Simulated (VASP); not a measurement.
# NaLiICl (P4/mmm) in VASP: a series of runs

Runs on NaLiICl. Level: r2SCAN. Tasks: single point.

Everything below comes from runs of VASP 6.6.1. Logs are shortened: lines on timing, memory, paths and dates and some standing lists are left out, and cuts for length are marked.

## Step 1: The cell of the first run

It takes space group P4/mmm (No. 123, tetragonal). The conventional cell has a = 4.092 Å, b = 4.092 Å, c = 6.215 Å, α = 90.00°, β = 90.00°, γ = 90.00°. Within 3.8 Å of Na (site symmetry 4/mmm) lie 4 Cl at 2.89 Å and 2 I at 3.11 Å. Within 3.8 Å of Li (site symmetry 4/mmm) lie 4 I at 2.89 Å and 2 Cl at 3.11 Å. I (site symmetry 4/mmm) has 4 Li at 2.89 Å and 2 Na at 3.11 Å within 3.8 Å. Cl (site symmetry 4/mmm) has 4 Na at 2.89 Å and 2 Li at 3.11 Å within 3.8 Å.

## Step 2: Single point, r2SCAN

POSCAR

```
NaLiICl
1.0
    4.0916360000      0.0000000000      0.0000000000
    0.0000000000      4.0916360000      0.0000000000
    0.0000000000      0.0000000000      6.2153440000
Na Li I Cl
1 1 1 1
Direct
    0.5000000000      0.5000000000      0.5000000000
    0.0000000000      0.0000000000      0.0000000000
    0.5000000000      0.5000000000      0.0000000000
    0.0000000000      0.0000000000      0.5000000000
```

INCAR.step1

```
PREC     = Accurate       # precision mode
ENCUT    = 520            # plane-wave cutoff, eV
ISMEAR   = 0              # smearing method
SIGMA    = 0.01           # smearing width, eV
LREAL    = F              # projectors in reciprocal space
LASPH    = T              # aspherical terms in the spheres
NELM     = 60             # most SCF steps
NBANDS   = 20             # bands
GGA      = PE             # functional
ALGO     = Normal         # electronic algorithm
EDIFF    = 1E-4           # SCF threshold, eV
LWAVE    = T              # write WAVECAR
LCHARG   = F              # write CHGCAR
```

INCAR.step2

```
PREC     = Accurate       # precision mode
ENCUT    = 520            # plane-wave cutoff, eV
EDIFF    = 1E-6           # SCF threshold, eV
ISMEAR   = 0              # smearing method
SIGMA    = 0.01           # smearing width, eV
LREAL    = F              # projectors in reciprocal space
LASPH    = T              # aspherical terms in the spheres
NELM     = 60             # most SCF steps
ALGO     = Normal         # electronic algorithm
ISIF     = 2              # what is computed and relaxed
LWAVE    = F              # write WAVECAR
LCHARG   = F              # write CHGCAR
METAGGA  = R2SCAN         # meta-GGA
LMIXTAU  = T            
NBANDS   = 20             # bands
ISTART   = 1
```

KPOINTS

```
Automatic mesh
0
Gamma
  5 5 3
```

Potentials or basis: VASP PAW PBE potentials, release 64 (Na_pv, Li_sv, I, Cl).

Command:

```
$ cat potpaw_PBE.64/Na_pv/POTCAR potpaw_PBE.64/Li_sv/POTCAR potpaw_PBE.64/I/POTCAR potpaw_PBE.64/Cl/POTCAR > POTCAR
$ cp INCAR.step1 INCAR
$ mpirun -np 1 vasp_std > vasp.out
$ cp INCAR.step2 INCAR
$ mpirun -np 1 vasp_std > vasp.out
```

OUTCAR:

```text
PREC = Accurate
   ENCUT = 520
   EDIFF = 1E-6
   ISMEAR = 0
   LREAL = F
   LASPH = T
   NELM = 60
   ISIF = 2
   METAGGA = R2SCAN
   ISTART = 1

 ion  position               nearest neighbor table
   1  0.500  0.500  0.500-   3 3.11   3 3.11
   2  0.000  0.000  0.000-   3 2.89   3 2.89   3 2.89   3 2.89
   3  0.500  0.500  0.000-   2 2.89   2 2.89   2 2.89   2 2.89   1 3.11   1 3.11
   4  0.000  0.000  0.500-

  LATTYP: Found a simple tetragonal cell.
 ALAT       =     4.0916360000
 C/A-ratio  =     1.5190363952

  Lattice vectors:

 A1 = (   4.0916360000,   0.0000000000,   0.0000000000)
 A2 = (   0.0000000000,   4.0916360000,   0.0000000000)
 A3 = (   0.0000000000,   0.0000000000,   6.2153440000)

Analysis of symmetry for initial positions (statically):
=====================================================================
 Subroutine PRICEL returns:
 Original cell was already a primitive cell.

 Routine SETGRP: Setting up the symmetry group for a
 simple tetragonal supercell.

 Subroutine GETGRP returns: Found 16 space group operations
 (whereof 16 operations were pure point group operations)
 out of a pool of 16 trial point group operations.

The static configuration has the point symmetry D_4h.

Analysis of symmetry for dynamics (positions and initial velocities):
=====================================================================
 Subroutine PRICEL returns:
 Original cell was already a primitive cell.

 Routine SETGRP: Setting up the symmetry group for a
 simple tetragonal supercell.

 Subroutine GETGRP returns: Found 16 space group operations
 (whereof 16 operations were pure point group operations)
 out of a pool of 16 trial point group operations.

The dynamic configuration has the point symmetry D_4h.

 Subroutine INISYM returns: Found 16 space group operations
 (whereof 16 operations are pure point group operations),
 and found     1 'primitive' translations

----------------------------------------------------------------------------------------

                                     Primitive cell

  volume of cell :     104.0541

  direct lattice vectors                    reciprocal lattice vectors
     4.091636000  0.000000000  0.000000000     0.244401017  0.000000000  0.000000000
     0.000000000  4.091636000  0.000000000     0.000000000  0.244401017  0.000000000
     0.000000000  0.000000000  6.215344000     0.000000000  0.000000000  0.160892140

  length of vectors
     4.091636000  4.091636000  6.215344000     0.244401017  0.244401017  0.160892140

  position of ions in fractional coordinates (direct lattice)
     0.500000000  0.500000000  0.500000000
     0.000000000  0.000000000  0.000000000
     0.500000000  0.500000000  0.000000000
     0.000000000  0.000000000  0.500000000

  ion indices of the primitive-cell ions
   primitive index   ion index
                 1           1
                 2           2
                 3           3
                 4           4

----------------------------------------------------------------------------------------

 KPOINTS: Automatic mesh

Automatic generation of k-mesh.
 Grid dimensions read from file:
 generate k-points for:    5    5    3

 Generating k-lattice:

  Cartesian coordinates                     Fractional coordinates (reciprocal lattice)
     0.048880203  0.000000000  0.000000000     0.200000000  0.000000000  0.000000000
     0.000000000  0.048880203  0.000000000     0.000000000  0.200000000  0.000000000
     0.000000000  0.000000000  0.053630713     0.000000000  0.000000000  0.333333333

  Length of vectors
     0.048880203  0.048880203  0.053630713

  Shift w.r.t. Gamma in fractional coordinates (k-lattice)
     0.000000000  0.000000000  0.000000000

 Subroutine IBZKPT returns following result:
 ===========================================

 Found     12 irreducible k-points:

 Following reciprocal coordinates:
            Coordinates               Weight
  0.000000  0.000000  0.000000      1.000000
  0.200000  0.000000  0.000000      4.000000
  0.400000  0.000000  0.000000      4.000000
  0.200000  0.200000  0.000000      4.000000
  0.400000  0.200000  0.000000      8.000000
  0.400000  0.400000  0.000000      4.000000
  0.000000  0.000000  0.333333      2.000000
  0.200000  0.000000  0.333333      8.000000
  0.400000  0.000000  0.333333      8.000000
  0.200000  0.200000  0.333333      8.000000
  0.400000  0.200000  0.333333     16.000000
  0.400000  0.400000  0.333333      8.000000
   k-points           NKPTS =     12   k-points in BZ     NKDIM =     12   number of bands    NBANDS=     20
   number of dos      NEDOS =    301   number of ions     NIONS =      4
   total plane-waves  NPLWV =  43200
   dimension x,y,z NGX =    30 NGY =   30 NGZ =   48
   dimension x,y,z NGXF=    60 NGYF=   60 NGZF=   96
   ions per type =               1   1   1   1
   NGX,Y,Z   is equivalent  to a cutoff of  12.19, 12.19, 12.84 a.u.
   NGXF,Y,Z  is equivalent  to a cutoff of  24.38, 24.38, 25.68 a.u.
 SYSTEM =  unknown system
   PREC   = accura    normal or accurate (medium, high low for compatibility)
   ISTART =      1    job   : 0-new  1-cont  2-samecut
   ICHARG =      0    charge: 1-file 2-atom 10-const
   ISPIN  =      1    spin polarized calculation?
   LNONCOLLINEAR =      F non collinear calculations
   LSORBIT =      F    spin-orbit coupling
   LASPH  =      T    aspherical Exc in radial PAW
   ENCUT  =  520.0 eV  38.22 Ry    6.18 a.u.   7.61  7.61 11.56*2*pi/ulx,y,z
   NELM   =     60;   NELMIN=  2; NELMDL=  0     # of ELM steps
   EDIFF  = 0.1E-05   stopping-criterion for ELM
   LREAL  =      F    real-space projection
   EDIFFG = 0.1E-04   stopping-criterion for IOM
   NSW    =      0    number of steps for IOM
   IBRION =     -1    ionic relax: 0-MD 1-quasi-New 2-CG
   NFREE  =      0    steps in history (QN), initial steepest desc. (CG)
   ISIF   =      2    stress and relaxation
   ISYM   =      2    0-nonsym 1-usesym 2-fastsym
   POTIM  = 0.5000    time-step for ionic-motion
   TEBEG  =    0.0;   TEEND  =   0.0 temperature during run
   PSTRESS=    0.0 pullay stress
   NELECT =      24.0000    total number of electrons
   NUPDOWN=      -1.0000    fix difference up-down
   EMIN   =  10.00;   EMAX   =-10.00  energy-range for DOS
   EFERMI =   0.00;   METHOD = LEGACY
   ISMEAR =     0;   SIGMA  =   0.01  broadening in eV -4-tet -1-fermi 0-gaus
   EFERMI_NEDOS =   21; number of points for ismear=-14 and -15
   IALGO  =     38    algorithm
   IMIX   =      4    mixing-type and parameters
     AMIX     =   0.40;   BMIX     =  1.00
     AMIX_MAG =   1.60;   BMIX_MAG =  1.00
  volume/ion in A,a.u.               =      26.01       175.55
  Fermi-wavevector in a.u.,A,eV,Ry     =   1.003981  1.897249 13.714373  1.007978
  Thomas-Fermi vector in A             =   2.136568
   LORBIT       =      0    0 simple, 1 ext, 2 COOP (PROOUT), +10 PAW based schemes
   METAGGA = R2SCAN    functional components
   LHFCALC =     F    Hartree Fock is set to
   AEXX    =    0.0000 exact exchange contribution
   IVDW    =     0    specifies the selected vdW correction
   LEPSILON=     F    determine dielectric tensor
   LRPA    =     F    only Hartree local field effects (RPA)
 non-spin polarized calculation
 Gauss-broadening in eV      SIGMA  =   0.01
  energy-cutoff  :      520.00
  volume of cell :      104.05
 maximum number of plane-waves:      2815
   NGX = 15   NGY = 15   NGZ = 23

 number of electron      24.0000006 magnetization

 Free energy of the ion-electron system (eV)
  ---------------------------------------------------
  ext. energy  EPLUGINS =         0.00000000
  ---------------------------------------------------
  free energy    TOTEN  =       -43.28537768 eV

  energy without entropy =      -43.28537768  energy(sigma->0) =      -43.28537768

 E-fermi :   0.6227     XC(G=0):  -8.3324

 val. band max:        0.4307326777   @ k =   0.4000   0.0000   0.0000
 cond. band min:       5.4498334103   @ k =   0.0000   0.0000   0.0000
 fundamental gap:      5.0191007326
 Fermi energy:         0.6227202529

 k-point     1 :       0.0000    0.0000    0.0000
  band No.  band energies     occupation
      1     -46.1533      2.00000
      2     -22.2421      2.00000
      3     -22.1998      2.00000
      4     -22.1998      2.00000
      5     -13.1902      2.00000
      6     -11.1365      2.00000
[... 12 lines left out ...]
     19      10.4616      0.00000
     20      12.2012      0.00000

 k-point     2 :       0.2000    0.0000    0.0000
  band No.  band energies     occupation
      1     -46.1533      2.00000
      2     -22.2418      2.00000
      3     -22.2034      2.00000
      4     -22.1993      2.00000
      5     -13.1491      2.00000
      6     -11.0618      2.00000
[... 12 lines left out ...]
     19      10.7882      0.00000
     20      10.8234      0.00000

 k-point     3 :       0.4000    0.0000    0.0000
  band No.  band energies     occupation
      1     -46.1532      2.00000
      2     -22.2415      2.00000
      3     -22.2092      2.00000
      4     -22.1986      2.00000
      5     -13.0811      2.00000
      6     -10.9334      2.00000
[... 12 lines left out ...]
     19      10.3960      0.00000
     20      11.7025      0.00000

 k-point     4 :       0.2000    0.2000    0.0000
  band No.  band energies     occupation
      1     -46.1532      2.00000
      2     -22.2416      2.00000
      3     -22.2032      2.00000
      4     -22.2020      2.00000
      5     -13.1150      2.00000
      6     -10.9795      2.00000
[... 153 lines left out ...]
 k-point    11 :       0.4000    0.2000    0.3333
  band No.  band energies     occupation
      1     -46.1531      2.00000
      2     -22.2416      2.00000
      3     -22.2080      2.00000
      4     -22.2014      2.00000
      5     -13.0582      2.00000
      6     -10.8276      2.00000
[... 12 lines left out ...]
     19      10.6817      0.00000
     20      10.7898      0.00000

 k-point    12 :       0.4000    0.4000    0.3333
  band No.  band energies     occupation
      1     -46.1530      2.00000
      2     -22.2412      2.00000
      3     -22.2062      2.00000
      4     -22.2057      2.00000
      5     -13.0224      2.00000
      6     -10.6591      2.00000
[... 12 lines left out ...]
     19      10.7132      0.00000
     20      11.6009      0.00000

------------------------ aborting loop because EDIFF is reached ----------------------------------------

  FORCE on cell =-STRESS in cart. coord.  units (eV):
  Direction    XX          YY          ZZ          XY          YZ          ZX
  --------------------------------------------------------------------------------------
  -------------------------------------------------------------------------------------
  Total       -0.4520626     -0.4520626     -0.5320466      0.0000000      0.0000000      0.0000000
  in kB       -6.9606534     -6.9606534     -8.1922109      0.0000000      0.0000000      0.0000000
  external PRESSURE =      -7.3711726 kB  Pullay stress =       0.0000000 kB

 VOLUME and BASIS-vectors are now :
 -----------------------------------------------------------------------------
  energy-cutoff  :      520.00
  volume of cell :      104.05
      direct lattice vectors                 reciprocal lattice vectors
     4.091636000  0.000000000  0.000000000     0.244401017  0.000000000  0.000000000
     0.000000000  4.091636000  0.000000000     0.000000000  0.244401017  0.000000000
     0.000000000  0.000000000  6.215344000     0.000000000  0.000000000  0.160892140

 POSITION                                       TOTAL-FORCE (eV/Angst)
 -----------------------------------------------------------------------------------
      2.04582      2.04582      3.10767         0.000000      0.000000      0.000000
      0.00000      0.00000      0.00000         0.000000      0.000000      0.000000
      2.04582      2.04582      0.00000         0.000000      0.000000      0.000000
      0.00000      0.00000      3.10767         0.000000      0.000000      0.000000
 -----------------------------------------------------------------------------------
    total drift:                                0.000000      0.000000      0.000000

  FREE ENERGIE OF THE ION-ELECTRON SYSTEM (eV)
  ---------------------------------------------------
  free  energy   TOTEN  =       -43.2853776811 eV

  energy  without entropy=      -43.2853776811  energy(sigma->0) =      -43.28537768
```

Run time: 2.7 min. Hardware: 1 thread of Intel Xeon 8259CL, shared host; peak memory 0.23 GiB.

Results:

- Free energy: -43.2854 eV
- Band gap on the k mesh: 5.02 eV (least direct gap 5.28 eV)

Levels at points of the mesh, in eV from the valence-band top:
| k point | band 9 | band 10 | band 11 | band 12 | band 13 | band 14 | band 15 | band 16 |
| --- | --- | --- | --- | --- | --- | --- | --- | --- |
| (0.00, 0.00, 0.00) | -1.14 | -0.31 | -0.26 | -0.26 | 5.02 | 6.28 | 6.90 | 9.85 |

Caveat: the cutoff is under 1.25 times the usual one of these potentials, so pressure, stress and relaxed cells hold a basis-set (Pulay) error; the PAW data sets were made with another functional, which shifts forces and pressure a little; spin-orbit coupling is left out, which moves the levels of the heavy elements; an odd mesh through Γ misses points on the zone boundary, where band edges can lie.

## Step 3: Single point, r2SCAN

POSCAR is that of step 2.

INCAR.step1

```
SYSTEM = NaLiICl
  PREC = Accurate
  ENCUT = 520
  ISMEAR = 0
  SIGMA = 0.01
  LREAL = .FALSE.
  LASPH = .TRUE.
  NELM = 100
  NBANDS = 20
  GGA = PE
  ALGO = Normal
  EDIFF = 1E-4
  LWAVE = .TRUE.
  LCHARG = .FALSE.
```

INCAR.step2

```
SYSTEM = NaLiICl
  PREC = Accurate
  ENCUT = 520
  EDIFF = 1E-7
  ISMEAR = 0
  SIGMA = 0.01
  LREAL = .FALSE.
  LASPH = .TRUE.
  NELM = 100
  ALGO = Normal
  ISIF = 2
  LWAVE = .FALSE.
  LCHARG = .TRUE.
  METAGGA = R2SCAN
  LMIXTAU = .TRUE.
  LELF = .TRUE.
  LVHAR = .TRUE.
  NBANDS = 20
  ISTART = 1
```

KPOINTS

```
regular mesh
0
G
  5 5 3
  0 0 0
```

Potentials or basis: VASP PAW PBE potentials, release 64 (Na_pv, Li_sv, I, Cl).

Command:

```
$ cat potpaw_PBE.64/Na_pv/POTCAR potpaw_PBE.64/Li_sv/POTCAR potpaw_PBE.64/I/POTCAR potpaw_PBE.64/Cl/POTCAR > POTCAR
$ cp INCAR.step1 INCAR
$ mpirun -np 1 vasp_std > vasp.out
$ cp INCAR.step2 INCAR
$ mpirun -np 1 vasp_std > vasp.out
```

Run time: 2.6 min. Hardware: 1 thread of Intel Xeon 8259CL, shared host; peak memory 0.23 GiB.

Results (log left out):

| Item | Value |
| --- | --- |
| Free energy | -43.2854 eV |
| Band gap on the k mesh | 5.02 eV (least direct gap 5.28 eV) |

Levels at points of the mesh, in eV from the valence-band top:
| k point | band 10 | band 11 | band 12 | band 13 | band 14 | band 15 |
| --- | --- | --- | --- | --- | --- | --- |
| (0.00, 0.00, 0.00) | -0.31 | -0.26 | -0.26 | 5.02 | 6.28 | 6.90 |

Caveat: the cutoff is under 1.25 times the usual one of these potentials, so pressure, stress and relaxed cells hold a basis-set (Pulay) error; the PAW data sets were made with another functional, which shifts forces and pressure a little; spin-orbit coupling is left out, which moves the levels of the heavy elements; an odd mesh through Γ misses points on the zone boundary, where band edges can lie.
